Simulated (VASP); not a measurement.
# Si (P6_3/mmc) in VASP: a series of runs

Si is run at these levels: r2SCAN; tasks: single point.

Program: VASP 6.6.1. These are calculated values, not measurements. Logs are shortened: lines on timing, memory, paths and dates and some standing lists are left out, and cuts for length are marked.

## 1. The cell of the first run

The structure is hexagonal, space group P6_3/mmc (No. 194). The conventional cell has a = 3.872 Å, b = 3.872 Å, c = 6.399 Å, α = 90.00°, β = 90.00°, γ = 120.00°. Si (site symmetry 3m) has 4 Si at 2.38 to 2.39 Å within 3.1 Å.

## 2. Single point, r2SCAN (volume scaled by 1.03, then relaxed in part)

Input file POSCAR:

```
Si
1.0
    3.8715370770      0.0000000000      0.0000000000
   -1.9357685385      3.3528494604      0.0000000000
    0.0000000000      0.0000000000      6.3990353959
Si
4
Direct
    0.3333333333      0.6666666667      0.0628884887
    0.6666666667      0.3333333333      0.5628884887
    0.3333333333      0.6666666667      0.4371115113
    0.6666666667      0.3333333333      0.9371115113
```

Input file INCAR.step1:

```
PREC = Accurate ; ENCUT = 520
ISMEAR = 0 ; SIGMA = 0.02
LREAL = False ; LASPH = True
NELM = 60 ; NBANDS = 16
GGA = PE ; ALGO = Normal
EDIFF = 1E-4 ; LWAVE = True
LCHARG = False
```

Input file INCAR.step2:

```
PREC = Accurate ; ENCUT = 520
EDIFF = 1E-7 ; ISMEAR = 0
SIGMA = 0.02 ; LREAL = False
LASPH = True ; NELM = 60
ALGO = Normal ; ISIF = 2
LWAVE = False ; LCHARG = False
METAGGA = R2SCAN ; LMIXTAU = True
NBANDS = 16 ; ISTART = 1
```

Input file KPOINTS:

```
Automatic mesh
0
Gamma
  12 12 6
```

Potentials or basis: VASP PAW PBE potentials, release 64 (Si).

The run is started by

```
$ cat potpaw_PBE.64/Si/POTCAR > POTCAR
$ cp INCAR.step1 INCAR
$ mpirun -np 1 vasp_std > vasp.out
$ cp INCAR.step2 INCAR
$ mpirun -np 1 vasp_std > vasp.out
```

OUTCAR:

```text
PREC = Accurate
   ENCUT = 520
   EDIFF = 1E-7
   ISMEAR = 0
   LREAL = False
   LASPH = True
   NELM = 60
   ISIF = 2
   METAGGA = R2SCAN
   ISTART = 1

 ion  position               nearest neighbor table
   1  0.333  0.667  0.063-   4 2.38   4 2.38   4 2.38   3 2.39
   2  0.667  0.333  0.563-   3 2.38   3 2.38   3 2.38   4 2.39
   3  0.333  0.667  0.437-   2 2.38   2 2.38   2 2.38   1 2.39
   4  0.667  0.333  0.937-   1 2.38   1 2.38   1 2.38   2 2.39

  LATTYP: Found a hexagonal cell.
 ALAT       =     3.8715370770
 C/A-ratio  =     1.6528410470

  Lattice vectors:

 A1 = (   3.8715370770,   0.0000000000,   0.0000000000)
 A2 = (  -1.9357685385,   3.3528494604,   0.0000000000)
 A3 = (   0.0000000000,   0.0000000000,   6.3990353959)

Analysis of symmetry for initial positions (statically):
=====================================================================
 Subroutine PRICEL returns:
 Original cell was already a primitive cell.

 Routine SETGRP: Setting up the symmetry group for a
 hexagonal supercell.

 Subroutine GETGRP returns: Found 24 space group operations
 (whereof 12 operations were pure point group operations)
 out of a pool of 24 trial point group operations.

The static configuration has the point symmetry D_3d.
 The point group associated with its full space group is D_6h.

Analysis of symmetry for dynamics (positions and initial velocities):
=====================================================================
 Subroutine PRICEL returns:
 Original cell was already a primitive cell.

 Routine SETGRP: Setting up the symmetry group for a
 hexagonal supercell.

 Subroutine GETGRP returns: Found 24 space group operations
 (whereof 12 operations were pure point group operations)
 out of a pool of 24 trial point group operations.

The dynamic configuration has the point symmetry D_3d.
 The point group associated with its full space group is D_6h.

 Subroutine INISYM returns: Found 24 space group operations
 (whereof 12 operations are pure point group operations),
 and found     1 'primitive' translations

----------------------------------------------------------------------------------------

[... 88 lines left out ...]
   ISTART =      1    job   : 0-new  1-cont  2-samecut
   ICHARG =      0    charge: 1-file 2-atom 10-const
   ISPIN  =      1    spin polarized calculation?
   LNONCOLLINEAR =      F non collinear calculations
   LSORBIT =      F    spin-orbit coupling
   LASPH  =      T    aspherical Exc in radial PAW
   ENCUT  =  520.0 eV  38.22 Ry    6.18 a.u.   7.20  7.20 11.90*2*pi/ulx,y,z
   NELM   =     60;   NELMIN=  2; NELMDL=  0     # of ELM steps
   EDIFF  = 0.1E-06   stopping-criterion for ELM
   LREAL  =      F    real-space projection
   EDIFFG = 0.1E-05   stopping-criterion for IOM
   NSW    =      0    number of steps for IOM
   IBRION =     -1    ionic relax: 0-MD 1-quasi-New 2-CG
   NFREE  =      0    steps in history (QN), initial steepest desc. (CG)
   ISIF   =      2    stress and relaxation
   ISYM   =      2    0-nonsym 1-usesym 2-fastsym
   POTIM  = 0.5000    time-step for ionic-motion
   TEBEG  =    0.0;   TEEND  =   0.0 temperature during run
   PSTRESS=    0.0 pullay stress
   NELECT =      16.0000    total number of electrons
   NUPDOWN=      -1.0000    fix difference up-down
   EMIN   =  10.00;   EMAX   =-10.00  energy-range for DOS
   EFERMI =   0.00;   METHOD = LEGACY
   ISMEAR =     0;   SIGMA  =   0.02  broadening in eV -4-tet -1-fermi 0-gaus
   EFERMI_NEDOS =   21; number of points for ismear=-14 and -15
   IALGO  =     38    algorithm
   IMIX   =      4    mixing-type and parameters
     AMIX     =   0.40;   BMIX     =  1.00
     AMIX_MAG =   1.60;   BMIX_MAG =  1.00
  volume/ion in A,a.u.               =      20.77       140.14
  Fermi-wavevector in a.u.,A,eV,Ry     =   0.945462  1.786664 12.162231  0.893899
  Thomas-Fermi vector in A             =   2.073366
   LORBIT       =      0    0 simple, 1 ext, 2 COOP (PROOUT), +10 PAW based schemes
   METAGGA = R2SCAN    functional components
   LHFCALC =     F    Hartree Fock is set to
   AEXX    =    0.0000 exact exchange contribution
   IVDW    =     0    specifies the selected vdW correction
   LEPSILON=     F    determine dielectric tensor
   LRPA    =     F    only Hartree local field effects (RPA)
 non-spin polarized calculation
 Gauss-broadening in eV      SIGMA  =   0.02
  energy-cutoff  :      520.00
  volume of cell :       83.06
 maximum number of plane-waves:      2259
 NGX is ok and might be reduce to    30
   NGX = 15   NGY = 15   NGZ = 23

 number of electron      16.0000002 magnetization

 Free energy of the ion-electron system (eV)
  ---------------------------------------------------
  ext. energy  EPLUGINS =         0.00000000
  ---------------------------------------------------
  free energy    TOTEN  =       -35.02443752 eV

  energy without entropy =      -35.02443752  energy(sigma->0) =      -35.02443752

 E-fermi :   5.7261     XC(G=0):  -9.7059

 val. band max:        5.6205893783   @ k =   0.0000   0.0000   0.0000
 cond. band min:       6.3012129034   @ k =   0.5000   0.0000   0.0000
 fundamental gap:      0.6806235251
 Fermi energy:         5.7260825255

 k-point     1 :       0.0000    0.0000    0.0000
  band No.  band energies     occupation
      1      -6.9115      2.00000
      2      -4.5914      2.00000
      3      -1.7292      2.00000
      4       4.0626      2.00000
      5       4.0626      2.00000
      6       5.2816      2.00000
[... 433 lines left out ...]
      3      -1.5896      2.00000
      4       0.7925      2.00000
      5       0.9802      2.00000
      6       2.8520      2.00000
[... 8 lines left out ...]
     15      13.1824      0.00000
     16      13.2070      0.00000

 [... further k-points ...]
[... 5 lines left out ...]
  --------------------------------------------------------------------------------------
  -------------------------------------------------------------------------------------
  Total       -1.5189523     -1.5189523     -1.4647773      0.0000000     -0.0000000      0.0000000
  in kB      -29.2983205    -29.2983205    -28.2533653      0.0000000     -0.0000000      0.0000000
  external PRESSURE =     -28.9500021 kB  Pullay stress =       0.0000000 kB

 VOLUME and BASIS-vectors are now :
 -----------------------------------------------------------------------------
  energy-cutoff  :      520.00
  volume of cell :       83.06
      direct lattice vectors                 reciprocal lattice vectors
     3.871537077  0.000000000  0.000000000     0.258295344  0.149126886  0.000000000
    -1.935768539  3.352849460  0.000000000     0.000000000  0.298253772  0.000000000
     0.000000000  0.000000000  6.399035396     0.000000000  0.000000000  0.156273553

 POSITION                                       TOTAL-FORCE (eV/Angst)
 -----------------------------------------------------------------------------------
     -0.00000      2.23523      0.40243        -0.000000      0.000000      0.004293
      1.93577      1.11762      3.60194         0.000000     -0.000000      0.004293
     -0.00000      2.23523      2.79709        -0.000000      0.000000     -0.004293
      1.93577      1.11762      5.99661         0.000000      0.000000     -0.004293
 -----------------------------------------------------------------------------------
    total drift:                               -0.000000      0.000000     -0.000000

  FREE ENERGIE OF THE ION-ELECTRON SYSTEM (eV)
  ---------------------------------------------------
  free  energy   TOTEN  =       -35.0244375157 eV

  energy  without entropy=      -35.0244375157  energy(sigma->0) =      -35.02443752
```

OUTCAR.step1:

```text
PREC = Accurate
   ENCUT = 520
   ISMEAR = 0
   LREAL = False
   LASPH = True
[... 687 lines left out ...]
     -0.00000      2.23523      0.40243        -0.000000      0.000000      0.001467
      1.93577      1.11762      3.60194        -0.000000     -0.000000      0.001467
     -0.00000      2.23523      2.79709         0.000000     -0.000000     -0.001467
      1.93577      1.11762      5.99661         0.000000      0.000000     -0.001467
 -----------------------------------------------------------------------------------
    total drift:                               -0.000000      0.000000     -0.000000

  FREE ENERGIE OF THE ION-ELECTRON SYSTEM (eV)
  ---------------------------------------------------
  free  energy   TOTEN  =       -21.6491536016 eV

  energy  without entropy=      -21.6491536016  energy(sigma->0) =      -21.64915360
```

OSZICAR.step1:

```text
N       E                     dE             d eps       ncg     rms          rms(c)
DAV:   1     0.258052218426E+02    0.25805E+02   -0.58764E+03  2432   0.813E+02
DAV:   2    -0.200845131127E+02   -0.45890E+02   -0.41978E+02  3320   0.121E+02
DAV:   3    -0.219512972250E+02   -0.18668E+01   -0.18527E+01  3304   0.225E+01
DAV:   4    -0.219736912408E+02   -0.22394E-01   -0.22388E-01  3024   0.318E+00
DAV:   5    -0.219740916431E+02   -0.40040E-03   -0.40038E-03  3336   0.403E-01    0.658E+00
DAV:   6    -0.217513216060E+02    0.22277E+00   -0.88234E-02  2912   0.140E+00    0.400E+00
DAV:   7    -0.216460396470E+02    0.10528E+00   -0.19101E-01  2904   0.215E+00    0.223E-01
DAV:   8    -0.216485162106E+02   -0.24766E-02   -0.13593E-02  2928   0.581E-01    0.106E-01
DAV:   9    -0.216490249824E+02   -0.50877E-03   -0.64291E-04  3224   0.145E-01    0.808E-02
DAV:  10    -0.216491514824E+02   -0.12650E-03   -0.14176E-04  2688   0.596E-02    0.122E-02
DAV:  11    -0.216491536016E+02   -0.21192E-05   -0.49869E-06  1576   0.132E-02
   1 F= -.21649154E+02 E0= -.21649154E+02  d E =-.622114E-25
```

Wall time 2.7 min (1 thread of Intel Xeon 6975P-C (Granite Rapids), shared host); peak memory 0.23 GiB.

What came out:

| Item | Value |
| --- | --- |
| Free energy | -35.0244 eV |
| Pressure | -2.9 GPa |
| Largest force | 0.004 eV/Å |
| Band gap on the k mesh | 0.68 eV, indirect (least direct gap 1.28 eV) |

Forces on the atoms (eV/Å):
```
Si   0.000  0.000  0.004
Si   0.000  0.000  0.004
Si   0.000  0.000 -0.004
Si   0.000  0.000 -0.004
```

Stress tensor (GPa, compression positive):
```
-2.93  0.00  0.00
 0.00 -2.93  0.00
 0.00  0.00 -2.83
```

Caveat: the PAW data sets were made with another functional, which shifts forces and pressure a little. A k mesh can miss the band edges.

## 3. Single point, r2SCAN (volume scaled by 1.06, then relaxed in part)

Input file POSCAR:

```
Si
1.0
    3.9087656789      0.0000000000      0.0000000000
   -1.9543828395      3.3850903754      0.0000000000
    0.0000000000      0.0000000000      6.4605683572
Si
4
Direct
    0.3333333333      0.6666666667      0.0628884887
    0.6666666667      0.3333333333      0.5628884887
    0.3333333333      0.6666666667      0.4371115113
    0.6666666667      0.3333333333      0.9371115113
```

Input file INCAR.step1:

```
SYSTEM = Si
PREC = Accurate
ENCUT = 520
ISMEAR = 0
SIGMA = 0.02
LREAL = .False.
LASPH = .True.
NELM = 60
NBANDS = 16
GGA = PE
ALGO = Normal
EDIFF = 1E-4
LWAVE = .True.
LCHARG = .False.
```

Input file INCAR.step2:

```
SYSTEM = Si
PREC = Accurate
ENCUT = 520
EDIFF = 1E-6
ISMEAR = 0
SIGMA = 0.02
LREAL = .False.
LASPH = .True.
NELM = 60
ALGO = Normal
ISIF = 2
LWAVE = .False.
LCHARG = .False.
METAGGA = R2SCAN
LMIXTAU = .True.
NBANDS = 16
ISTART = 1
```

Input file KPOINTS:

```
regular mesh
0
Gamma
  12 12 6
  0 0 0
```

Potentials or basis: VASP PAW PBE potentials, release 64 (Si).

The run is started by

```
$ cat potpaw_PBE.64/Si/POTCAR > POTCAR
$ cp INCAR.step1 INCAR
$ mpirun -np 1 vasp_std > vasp.out
$ cp INCAR.step2 INCAR
$ mpirun -np 1 vasp_std > vasp.out
```

Run time: 2.8 min. Hardware: 1 thread of Intel Xeon 6975P-C (Granite Rapids), shared host; peak memory 0.24 GiB.

Results (log left out):

```
Free energy            : -34.9630 eV
Pressure               : -5.2 GPa
Largest force          : 0.007 eV/Å
Band gap on the k mesh : 0.73 eV, indirect (least direct gap 1.20 eV)
```

Forces on the atoms (eV/Å):
```
Si   0.000  0.000 -0.007
Si   0.000  0.000 -0.007
Si   0.000  0.000  0.007
Si   0.000  0.000  0.007
```

Levels at points of the mesh, in eV from the valence-band top:
```
           k point  band 6  band 7  band 8  band 9  band 10  band 11
(0.00, 0.00, 0.00)   -0.32    0.00    0.00    1.20     2.21     2.21
(0.50, 0.00, 0.00)   -3.04   -2.87   -1.44    0.73     2.56     3.31
(0.00, 0.00, 0.50)   -0.92   -0.92   -0.92    1.97     1.97     3.21
(0.50, 0.00, 0.50)   -2.44   -2.40   -2.40    1.15     1.15     2.02
```

Caveat: the PAW data sets were made with another functional, which shifts forces and pressure a little.

## 4. Single point, r2SCAN (volume scaled by 1.10, then relaxed in part)

Input file POSCAR:

```
Si
1.0
    3.9584152463      0.0000000000      0.0000000000
   -1.9792076232      3.4280881620      0.0000000000
    0.0000000000      0.0000000000      6.5372352993
Si
4
Direct
    0.3333333333      0.6666666667      0.0626877088
    0.6666666667      0.3333333333      0.5626877088
    0.3333333333      0.6666666667      0.4373122912
    0.6666666667      0.3333333333      0.9373122912
```

Input file INCAR.step1:

```
  PREC = Accurate
  ENCUT = 520
  ISMEAR = 0
  SIGMA = 0.02
  LREAL = F
  LASPH = T
  NELM = 100
  NBANDS = 16
  GGA = PE
  ALGO = Normal
  EDIFF = 1E-4
  LWAVE = T
  LCHARG = F
```

Input file INCAR.step2:

```
  PREC = Accurate
  ENCUT = 520
  EDIFF = 1E-6
  ISMEAR = 0
  SIGMA = 0.02
  LREAL = F
  LASPH = T
  NELM = 100
  ALGO = Normal
  ISIF = 2
  LWAVE = F
  LCHARG = F
  METAGGA = R2SCAN
  LMIXTAU = T
  NBANDS = 16
  ISTART = 1
```

Input file KPOINTS:

```
Automatic mesh
0
Gamma
  12 12 6
```

The run is started by

```
$ cat potpaw_PBE.64/Si/POTCAR > POTCAR
$ cp INCAR.step1 INCAR
$ mpirun -np 1 vasp_std > vasp.out
$ cp INCAR.step2 INCAR
$ mpirun -np 1 vasp_std > vasp.out
```

Run time: 2.8 min. Hardware: 1 thread of Intel Xeon 6975P-C (Granite Rapids), shared host; peak memory 0.24 GiB.

The run converged. Its results:

```yaml
Free_energy: -34.8324 eV
Pressure: -7.7 GPa
Largest_force: 0.003 eV/Å
Band_gap_on_the_k_mesh: 0.80 eV, indirect (least direct gap 1.08 eV)
```

Forces in eV/Å, atoms in the order of the input:
```
Si   0.000  0.000  0.003
Si   0.000  0.000  0.003
Si   0.000  0.000 -0.003
Si   0.000  0.000 -0.003
```

Stress tensor (GPa, compression positive):
```
-7.74  0.00  0.00
 0.00 -7.74  0.00
 0.00  0.00 -7.63
```

Levels at points of the mesh, in eV from the valence-band top:
| k point | band 4 | band 5 | band 6 | band 7 | band 8 | band 9 | band 10 | band 11 | band 12 | band 13 |
| --- | --- | --- | --- | --- | --- | --- | --- | --- | --- | --- |
| (0.00, 0.00, 0.00) | -1.46 | -1.46 | -0.28 | 0.00 | 0.00 | 1.08 | 2.23 | 2.23 | 2.35 | 3.11 |
| (0.50, 0.00, 0.00) | -5.95 | -4.39 | -2.92 | -2.72 | -1.39 | 0.80 | 2.49 | 3.36 | 3.44 | 4.45 |
| (0.00, 0.00, 0.50) | -4.15 | -0.88 | -0.88 | -0.88 | -0.88 | 1.84 | 1.84 | 3.21 | 3.21 | 3.21 |
| (0.50, 0.00, 0.50) | -7.15 | -2.35 | -2.35 | -2.31 | -2.31 | 1.14 | 1.14 | 2.08 | 2.08 | 5.86 |

Caveat: the PAW data sets were made with another functional, which shifts forces and pressure a little. A k mesh can miss the band edges.

(Continued in part 2 of 2.)
